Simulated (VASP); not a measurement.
# What goes wrong when SrCu2As2 is relaxed with a bad input

Some relaxations of SrCu2As2 get a fault in the input on purpose. Which of them show, and how? The starting structure is a computed structure from the Materials Project. The first relaxation on each setting starts from this cell expanded by 3 % in volume.

Main program and level: VASP 6.6.1; Kohn-Sham DFT with plane waves and PAW; PBEsol.

## (1) Starting point

It takes space group I4/mmm (No. 139, tetragonal). Conventional cell: a = 4.186 Å, b = 4.186 Å, c = 10.822 Å, α = 90.00°, β = 90.00°, γ = 90.00°. Sr has 8 As at 3.28 Å and 8 Cu at 3.42 Å nearest. As has 4 Cu at 2.46 Å and 1 As at 2.81 Å and 4 Sr at 3.28 Å nearest. Nearest to Cu lie 4 As at 2.46 Å and 4 Cu at 2.96 Å and 4 Sr at 3.42 Å. Farther neighbours are not listed.

Structure file:

```
Sr As Cu
1.0
    -2.09277    2.09277    5.41093
     2.09277   -2.09277    5.41093
     2.09277    2.09277   -5.41093
Sr As Cu
1 2 2
Direct
  0.00000 0.00000 0.00000
  0.37027 0.37027 0.00000
  0.62973 0.62973 0.00000
  0.75000 0.25000 0.50000
  0.25000 0.75000 0.50000
```

## (2) Reference relaxation

This run starts from the cell of an earlier relaxation, which isn't shown; the restart sets up the plane waves anew.

INCAR reads:

```
SYSTEM = SrCu2As2
PREC = Accurate
ENCUT = 450
EDIFF = 1E-06
NELM = 100
ISMEAR = 1
SIGMA = 0.15
LREAL = .FALSE.
ALGO = Normal
GGA = PS
NBANDS = 27
LASPH = .TRUE.
LORBIT = 11
LWAVE = .FALSE.
LCHARG = .FALSE.
KPAR = 8
IBRION = 2
NSW = 50
ISIF = 3
EDIFFG = -0.006
```

POSCAR reads:

```
SrCu2As2
1.0
   -2.0716422654      2.0716422654      5.3778008701
    2.0716422654     -2.0716422654      5.3778008701
    2.0716422654      2.0716422654     -5.3778008701
Sr As Cu
1 2 2
Direct
    0.0000000000      0.0000000000      0.0000000000
    0.3713236625      0.3713236625      0.0000000000
    0.6286763375      0.6286763375      0.0000000000
    0.7500000000      0.2500000000      0.5000000000
    0.2500000000      0.7500000000      0.5000000000
```

KPOINTS reads:

```
Automatic mesh
0
Gamma
10 10 10
0 0 0
```

Potentials, in the order of the species: Sr_sv, As and Cu (PBE family, release 64).

Command:

```console
> mpirun -np 8 vasp_std
```

The program printed:

```text
[banner, memory and clock lines left out]
running    8 mpi-ranks, on    1 nodes
 distrk:  each k-point on    1 cores,    8 groups
 distr:  one band on    1 cores,    1 groups

 POSCAR found type information on POSCAR SrAsCu
 POSCAR found :  3 types and       5 ions
|                                                                             |
|           W    W    AA    RRRRR   N    N  II  N    N   GGGG   !!!           |
|           W    W   A  A   R    R  NN   N  II  NN   N  G    G  !!!           |
|           W    W  A    A  R    R  N N  N  II  N N  N  G       !!!           |
|           W WW W  AAAAAA  RRRRR   N  N N  II  N  N N  G  GGG   !            |
|           WW  WW  A    A  R   R   N   NN  II  N   NN  G    G                |
|           W    W  A    A  R    R  N    N  II  N    N   GGGG   !!!           |
|                                                                             |
|     For optimal performance we recommend to set                             |
|       NCORE = 2 up to number-of-cores-per-socket                            |
|     NCORE specifies how many cores store one orbital (NPAR=cpu/NCORE).      |
|     This setting can greatly improve the performance of VASP for DFT.       |
|     The default, NCORE=1 might be grossly inefficient on modern             |
|     multi-core architectures or massively parallel machines. Do your        |
|     Unfortunately you need to use the default for GW and RPA                |
|     calculations (for HF NCORE is supported but not extensively tested      |
|     yet).                                                                   |
|                                                                             |

|                                                                             |
|               ----> ADVICE to this user running VASP <----                  |
|                                                                             |
|     You enforced a specific xc type in the INCAR file but a different       |
|     [... a line on the potential file left out ...]
|     I HOPE YOU KNOW WHAT YOU ARE DOING!                                     |
|                                                                             |

 LDA part: xc-table for (Slater+PW92), standard interpolation
 POSCAR, INCAR and KPOINTS ok, starting setup
 FFT: planning ... GRIDC
 FFT: planning ... GRID_SOFT
 FFT: planning ... GRID
 WAVECAR not read
 entering main loop
       N       E                     dE             d eps       ncg     rms          rms(c)
DAV:   1     0.324764780768E+03    0.32476E+03   -0.17099E+04  5516   0.166E+03
DAV:   2     0.377358705882E+01   -0.32099E+03   -0.31183E+03  5529   0.363E+02
DAV:   3    -0.256829270867E+02   -0.29457E+02   -0.28550E+02  7542   0.128E+02
DAV:   4    -0.271620038281E+02   -0.14791E+01   -0.14661E+01  9677   0.256E+01
DAV:   5    -0.271988865778E+02   -0.36883E-01   -0.36807E-01  7773   0.310E+00    0.292E+01
DAV:   6    -0.304837711394E+02   -0.32849E+01   -0.10882E+02  7071   0.208E+02    0.181E+01
DAV:   7    -0.233533773428E+02    0.71304E+01   -0.27435E+01  6942   0.106E+02    0.660E+00
DAV:   8    -0.236118729914E+02   -0.25850E+00   -0.65274E+00  9064   0.475E+01    0.567E+00
DAV:   9    -0.233374985899E+02    0.27437E+00   -0.22585E+00  8184   0.310E+01    0.148E+00
DAV:  10    -0.233405831771E+02   -0.30846E-02   -0.13227E-01  8688   0.699E+00    0.940E-01
DAV:  11    -0.233395756110E+02    0.10076E-02   -0.11298E-02  9434   0.143E+00    0.586E-01
DAV:  12    -0.233391799795E+02    0.39563E-03   -0.14297E-03  8752   0.434E-01    0.149E-01
DAV:  13    -0.233390799665E+02    0.10001E-03   -0.26643E-04  9177   0.296E-01    0.306E-02
DAV:  14    -0.233390730995E+02    0.68670E-05   -0.13885E-04  8944   0.256E-01    0.241E-02
DAV:  15    -0.233390705879E+02    0.25116E-05   -0.49015E-05  8583   0.114E-01    0.125E-02
DAV:  16    -0.233390703667E+02    0.22123E-06   -0.12943E-06  4169   0.130E-02
   1 F= -.23339070E+02 E0= -.23338533E+02  d E =-.233391E+02
[...]
2 F= -.23339040E+02 E0= -.23338512E+02  d E =0.300355E-04
[...]
3 F= -.23338038E+02 E0= -.23337534E+02  d E =0.103257E-02
[...]
4 F= -.23338982E+02 E0= -.23338457E+02  d E =0.884872E-04
[...]
5 F= -.23339023E+02 E0= -.23338495E+02  d E =0.473442E-04
[...]
6 F= -.23339036E+02 E0= -.23338507E+02  d E =0.347595E-04
[...]
7 F= -.23339039E+02 E0= -.23338510E+02  d E =0.318522E-04
 curvature:  -0.00 expect dE=-0.394E-06 dE for cont linesearch -0.386E-06
 ZBRENT: accuracy reached
 trial: gam= 0.00000 g(F)=  0.428E-05 g(S)=  0.142E-03 ort =-0.123E-03 (trialstep = 0.729E+00)
 search vector abs. value=  0.146E-03
 bond charge predicted
       N       E                     dE             d eps       ncg     rms          rms(c)
DAV:   1    -0.233404438113E+02   -0.14051E-02   -0.21997E-02  5889   0.277E+00    0.312E-01
DAV:   2    -0.233401645580E+02    0.27925E-03   -0.17357E-02  6452   0.323E+00    0.204E-01
DAV:   3    -0.233391352424E+02    0.10293E-02   -0.49569E-03  6411   0.180E+00    0.605E-02
DAV:   4    -0.233390829650E+02    0.52277E-04   -0.31063E-04  9014   0.123E-01    0.400E-02
DAV:   5    -0.233390790870E+02    0.38780E-05   -0.10992E-05  8497   0.484E-02    0.327E-02
DAV:   6    -0.233390765392E+02    0.25477E-05   -0.42464E-06  6876   0.360E-02    0.861E-03
DAV:   7    -0.233390759814E+02    0.55785E-06   -0.49948E-06  5266   0.315E-02
   8 F= -.23339076E+02 E0= -.23338538E+02  d E =-.374669E-04
 trial-energy change:   -0.000037  1 .order   -0.000037   -0.000107    0.000034
 step:   0.5547(harm=  0.5547)  dis= 0.00018  next Energy=   -23.339079 (dE=-0.406E-04)
 reached required accuracy - stopping structural energy minimisation
```

The job ended after 3.1 min (8 MPI ranks of Intel Xeon Platinum 8488C (Sapphire Rapids), shared host; peak memory 3.6 GiB; 22 min of CPU time).

Lines that name or quote the potential files are left out of all logs, and their timing lines are given in words.

OUTCAR, selected parts (step 2):

```text
ion  position               nearest neighbor table
   1  0.000  0.000  0.000-   3 3.24   3 3.24   3 3.24   3 3.24   2 3.24   2 3.24   2 3.24   2 3.24
                             5 3.39   4 3.39   5 3.39   4 3.39   4 3.39   4 3.39   5 3.39   5 3.39
   2  0.371  0.371  0.000-   4 2.45   5 2.45   5 2.45   4 2.45   3 2.77   1 3.24   1 3.24   1 3.24
                             1 3.24   1 3.99
   3  0.629  0.629  0.000-   5 2.45   4 2.45   4 2.45   5 2.45   2 2.77   1 3.24   1 3.24   1 3.24
                             1 3.24   1 3.99
   4  0.750  0.250  0.500-   2 2.45   2 2.45   3 2.45   3 2.45   1 3.39   1 3.39   1 3.39   1 3.39

  LATTYP: Found a body centered tetragonal cell.
 ALAT       =     4.1432845308
 C/A-ratio  =     2.5959119294

 Subroutine GETGRP returns: Found 16 space group operations
 (whereof 16 operations were pure point group operations)

The static configuration has the point symmetry D_4h.

 Found    102 irreducible k-points:

   k-points           NKPTS =    102   k-points in BZ     NKDIM =    102   number of bands    NBANDS=     27

   dimension x,y,z NGX =    42 NGY =   42 NGZ =   42
   dimension x,y,z NGXF=    84 NGYF=   84 NGZF=   84

   ENCUT  =  450.0 eV  33.07 Ry    5.75 a.u.  10.59 10.59 10.59*2*pi/ulx,y,z

   NELECT =      42.0000    total number of electrons

 k-points in reciprocal lattice and weights: Automatic mesh
   0.00000000  0.00000000  0.00000000       0.001
   0.10000000  0.00000000 -0.00000000       0.008
   0.20000000  0.00000000 -0.00000000       0.008
   0.30000000  0.00000000  0.00000000       0.008
   0.40000000  0.00000000 -0.00000000       0.008
   0.50000000  0.00000000 -0.00000000       0.004
   0.10000000  0.10000000  0.00000000       0.008
   0.20000000  0.10000000 -0.00000000       0.016
   0.30000000  0.10000000 -0.00000000       0.016
[...]
-0.40000000 -0.40000000  0.40000000       0.002
   0.50000000  0.50000000  0.50000000       0.001

 average (electrostatic) potential at core
       1 -35.1700       2 -48.7743       3 -48.7743       4 -65.7143       5 -65.7143

 E-fermi :   5.7523

 k-point     1 :       0.0000    0.0000    0.0000
  band No.  band energies     occupation
    ...
     17       3.2362      2.00000
     18       3.5129      2.00000
     19       3.5129      2.00000
     20       5.7333      1.21217
     21       5.7333      1.21217
     22       6.1377     -0.00169
     23       7.7898     -0.00000
     24       7.8043     -0.00000
     25       8.0231     -0.00000
     26      10.0648      0.00000
    ...

 k-point     2 :       0.1000    0.0000   -0.0000
  band No.  band energies     occupation
    ...
     17       3.0797      2.00000
     18       3.2796      2.00000
     19       3.7392      2.00000
     20       5.0962      2.00000
     21       5.6376      1.96086
     22       6.6160     -0.00000
     23       7.8144     -0.00000
     24       8.1928     -0.00000
     25       8.4820     -0.00000
     26      10.1581      0.00000
    ...

 k-point     3 :       0.2000    0.0000   -0.0000
  band No.  band energies     occupation
    ...
     17       2.8865      2.00000
     18       2.9326      2.00000
     19       4.1071      2.00000
     20       4.5076      2.00000
     21       5.4512      2.01563
     22       7.0352     -0.00000
     23       7.7436     -0.00000
     24       8.7216     -0.00000
     25       9.4641      0.00000
     26      10.1483      0.00000
    ...

  Total       -0.0232692     -0.0232692     -0.0203881      0.0000000     -0.0000000      0.0000000
  in kB       -0.4039539     -0.4039539     -0.3539378      0.0000000     -0.0000000      0.0000000
  external PRESSURE =      -0.3872819 kB  Pullay stress =       0.0000000 kB

  energy-cutoff  :      450.00
  volume of cell :       92.29
      direct lattice vectors                 reciprocal lattice vectors
    -2.071404639  2.071404639  5.377372368     0.000000000  0.241382099  0.092982216
     2.071404639 -2.071404639  5.377372368     0.241382099  0.000000000  0.092982216
     2.071404639  2.071404639 -5.377372368     0.241382099  0.241382099  0.000000000

 POSITION                                       TOTAL-FORCE (eV/Angst)
 -----------------------------------------------------------------------------------
      2.07140      2.07140     -5.37737        -0.000000     -0.000000      0.000000
      0.00000      0.00000      3.99368         0.000000      0.000000     -0.001283
      0.00000      0.00000      6.76106        -0.000000     -0.000000      0.001283
     -0.00000      2.07140      2.68869        -0.000000     -0.000000      0.000000
      2.07140     -0.00000      2.68869        -0.000000     -0.000000      0.000000
 -----------------------------------------------------------------------------------
    total drift:                               -0.000000     -0.000000      0.000000

  FREE ENERGIE OF THE ION-ELECTRON SYSTEM (eV)
  ---------------------------------------------------
  free  energy   TOTEN  =       -23.3390759814 eV

  energy  without entropy=      -23.3374631400  energy(sigma->0) =      -23.33853837

 reached required accuracy - stopping structural energy minimisation

 total charge
# of ion       s       p       d       tot
------------------------------------------
    1        2.006   5.746   0.259   8.011
    2        1.229   1.517   0.051   2.797
    3        1.229   1.517   0.051   2.797
    4        0.414   0.393   9.194  10.001
    5        0.414   0.393   9.194  10.001
--------------------------------------------------
tot          5.293   9.565  18.750  33.608

[... 3 further parts left out ...]
```

The PAW data sets were made with PBE, which is usual practice but a small mismatch for other functionals. The run keeps the 16 symmetry operations of its start, so it cannot find a distortion of lower symmetry.

The reference relaxation ends at 18.458 Å³ an atom.

## (3) Relaxation with an ionic step far too long

A slip made on purpose: an ionic step far too long. Against step 2 the input has IBRION = 1 and POTIM = 2 (also changed: NELM and NSW).

Edit INCAR of step 2 so:

```diff
@@ -4,3 +4,3 @@
 EDIFF = 1E-06
-NELM = 100
+NELM = 60
 ISMEAR = 1
@@ -16,5 +16,6 @@
 KPAR = 8
-IBRION = 2
-NSW = 50
+IBRION = 1
+NSW = 30
 ISIF = 3
 EDIFFG = -0.006
+POTIM = 2
```

POSCAR reads:

```
SrCu2As2
1.0
   -2.1134929043      2.1134929043      5.4645072423
    2.1134929043     -2.1134929043      5.4645072423
    2.1134929043      2.1134929043     -5.4645072423
Sr As Cu
1 2 2
Direct
    0.0000000000      0.0000000000      0.0000000000
    0.3702685700      0.3702685700      0.0000000000
    0.6297314300      0.6297314300      0.0000000000
    0.7500000000      0.2500000000      0.5000000000
    0.2500000000      0.7500000000      0.5000000000
```

KPOINTS is that of step 2.

Command:

```console
> mpirun -np 8 vasp_std
```

The program printed:

```text
[banner, memory and clock lines left out]
running    8 mpi-ranks, on    1 nodes
[...]
[... a notice as in an earlier step ...]

 [... a notice as in an earlier step ...]

 LDA part: xc-table for (Slater+PW92), standard interpolation
 POSCAR, INCAR and KPOINTS ok, starting setup
[...]
entering main loop
       N       E                     dE             d eps       ncg     rms          rms(c)
DAV:   1     0.322047401638E+03    0.32205E+03   -0.16957E+04  5508   0.162E+03
DAV:   2     0.378944464405E+01   -0.31826E+03   -0.30940E+03  5520   0.357E+02
DAV:   3    -0.253120687632E+02   -0.29102E+02   -0.28208E+02  7612   0.126E+02
DAV:   4    -0.268429411617E+02   -0.15309E+01   -0.15180E+01  9664   0.256E+01
[...]
DAV:  14    -0.232759895399E+02    0.45549E-05   -0.11548E-04  9040   0.230E-01    0.234E-02
DAV:  15    -0.232759869798E+02    0.25601E-05   -0.44262E-05  8578   0.111E-01    0.102E-02
DAV:  16    -0.232759868479E+02    0.13187E-06   -0.12945E-06  4128   0.158E-02
   1 F= -.23275987E+02 E0= -.23275331E+02  d E =-.232760E+02
[... from here on, the cycles between the ionic steps are left out ...]
   2 F= -.21342783E+02 E0= -.21342678E+02  d E =0.193320E+01
   3 F= -.23327695E+02 E0= -.23327083E+02  d E =-.198491E+01
   4 F= -.23344886E+02 E0= -.23344388E+02  d E =-.171911E-01
   5 F= -.23345111E+02 E0= -.23344555E+02  d E =-.224236E-03
[...]
hard stop encountered!  aborting job ...
[...]
|     The electronic self-consistency was not achieved in the given           |
[...]
soft stop encountered!  aborting job ...
   6 F= -.23351593E+02 E0= -.23350993E+02  d E =-.180027E-02
 deleting file STOPCAR
```

It took 6.8 min on 8 MPI ranks; peak memory 4.1 GiB.

The run was stopped at its time limit, after 6 ionic steps.

## (4) Relaxation with a loose energy criterion for the relaxation

A slip made on purpose: a loose energy criterion for the relaxation. Against step 2 the input has EDIFFG = 0.1 (also changed: NELM).

Edit INCAR of step 3 so:

```diff
@@ -16,6 +16,5 @@
 KPAR = 8
-IBRION = 1
-NSW = 30
+IBRION = 2
+NSW = 50
 ISIF = 3
-EDIFFG = -0.006
-POTIM = 2
+EDIFFG = 0.1
```

POSCAR is that of step 3.

KPOINTS is that of step 3.

Command:

```console
> mpirun -np 8 vasp_std
```

The program printed:

```text
[... set-up lines as in an earlier step ...]
 entering main loop
       N       E                     dE             d eps       ncg     rms          rms(c)
[... 16 cycles as in an earlier step ...]
   1 F= -.23275987E+02 E0= -.23275331E+02  d E =-.232760E+02
[...]
N       E                     dE             d eps       ncg     rms          rms(c)
DAV:   1    -0.271884664730E+02   -0.39125E+01   -0.53888E+01  5895   0.131E+02    0.190E+01
DAV:   2    -0.283151606265E+02   -0.11267E+01   -0.72845E+01  6802   0.182E+02    0.123E+01
DAV:   3    -0.234190997593E+02    0.48961E+01   -0.16156E+01  6810   0.913E+01    0.290E+00
DAV:   4    -0.233799866461E+02    0.39113E-01   -0.31435E+00  8923   0.267E+01    0.254E+00
[...]
DAV:  11    -0.233331374851E+02   -0.12030E-05   -0.10044E-05  8286   0.294E-02    0.873E-03
DAV:  12    -0.233331376464E+02   -0.16135E-06   -0.10534E-05  7185   0.774E-02    0.689E-03
DAV:  13    -0.233331368755E+02    0.77094E-06   -0.22886E-06  4268   0.406E-02
   2 F= -.23333137E+02 E0= -.23332864E+02  d E =-.571500E-01
 trial-energy change:   -0.057150  1 .order   -0.053355   -0.184555    0.077845
 step:   0.7208(harm=  0.7033)  dis= 0.00381  next Energy=   -23.343922 (dE=-0.679E-01)
[...]
N       E                     dE             d eps       ncg     rms          rms(c)
DAV:   1    -0.236015776123E+02   -0.26844E+00   -0.43406E+00  5856   0.395E+01    0.416E+00
DAV:   2    -0.235168594502E+02    0.84718E-01   -0.29000E+00  6474   0.429E+01    0.259E+00
DAV:   3    -0.233568449395E+02    0.16001E+00   -0.85824E-01  6724   0.228E+01    0.979E-01
DAV:   4    -0.233440133171E+02    0.12832E-01   -0.68080E-02  9791   0.339E+00    0.577E-01
[...]
DAV:   8    -0.233437917516E+02    0.11205E-04   -0.50602E-05  9338   0.885E-02    0.220E-02
DAV:   9    -0.233437900434E+02    0.17082E-05   -0.18644E-05  9107   0.711E-02    0.374E-03
DAV:  10    -0.233437900321E+02    0.11286E-07   -0.57733E-07  3615   0.126E-02
   3 F= -.23343790E+02 E0= -.23343401E+02  d E =-.678032E-01
[...]
reached required accuracy - stopping structural energy minimisation
```

Elapsed: 3 min, on 8 MPI ranks; peak memory 4 GiB; 24 min of CPU time.

OUTCAR, selected parts (step 4):

```text
  Total       -0.0530492     -0.0530492      0.0195891      0.0000000     -0.0000000      0.0000000
  in kB       -0.9177936     -0.9177936      0.3389076      0.0000000     -0.0000000      0.0000000
  external PRESSURE =      -0.4988932 kB  Pullay stress =       0.0000000 kB

 POSITION                                       TOTAL-FORCE (eV/Angst)
 -----------------------------------------------------------------------------------
      0.00000      0.00000     -0.00000        -0.000000     -0.000000      0.000000
      0.00000      0.00000      3.97830        -0.000000     -0.000000      0.116402
      0.00000      0.00000      6.77612         0.000000      0.000000     -0.116402
      0.00000      2.07498      2.68861        -0.000000     -0.000000      0.000000
      2.07498      0.00000      2.68861        -0.000000     -0.000000     -0.000000
 -----------------------------------------------------------------------------------
    total drift:                                0.000000     -0.000000      0.000000

  FREE ENERGIE OF THE ION-ELECTRON SYSTEM (eV)
  ---------------------------------------------------
  free  energy   TOTEN  =       -23.3437900321 eV

  energy  without entropy=      -23.3426227053  energy(sigma->0) =      -23.34340092

[... 2 parts as in an earlier step ...]

[... 2 further parts left out ...]
[key lines of the parts left out:]
E-fermi :   5.7209
```

With a loose energy criterion for the relaxation the cell ends at 18.521 Å³ an atom, +0.34 % from the reference.

[end of part 1 of 2]

[Lines on the potential files, build, host, timing and source positions are cut from VASP's logs without a mark.]

[Logs are printed without paths, hosts, clocks, repeated set-up lines and the standing remarks that a program may print on its own settings, such as how far it seeks lower states.]

[Hosts, paths, dates, database ids (printed as entryN), source tags and the programs' standing remarks are cut or masked in the printed files.]
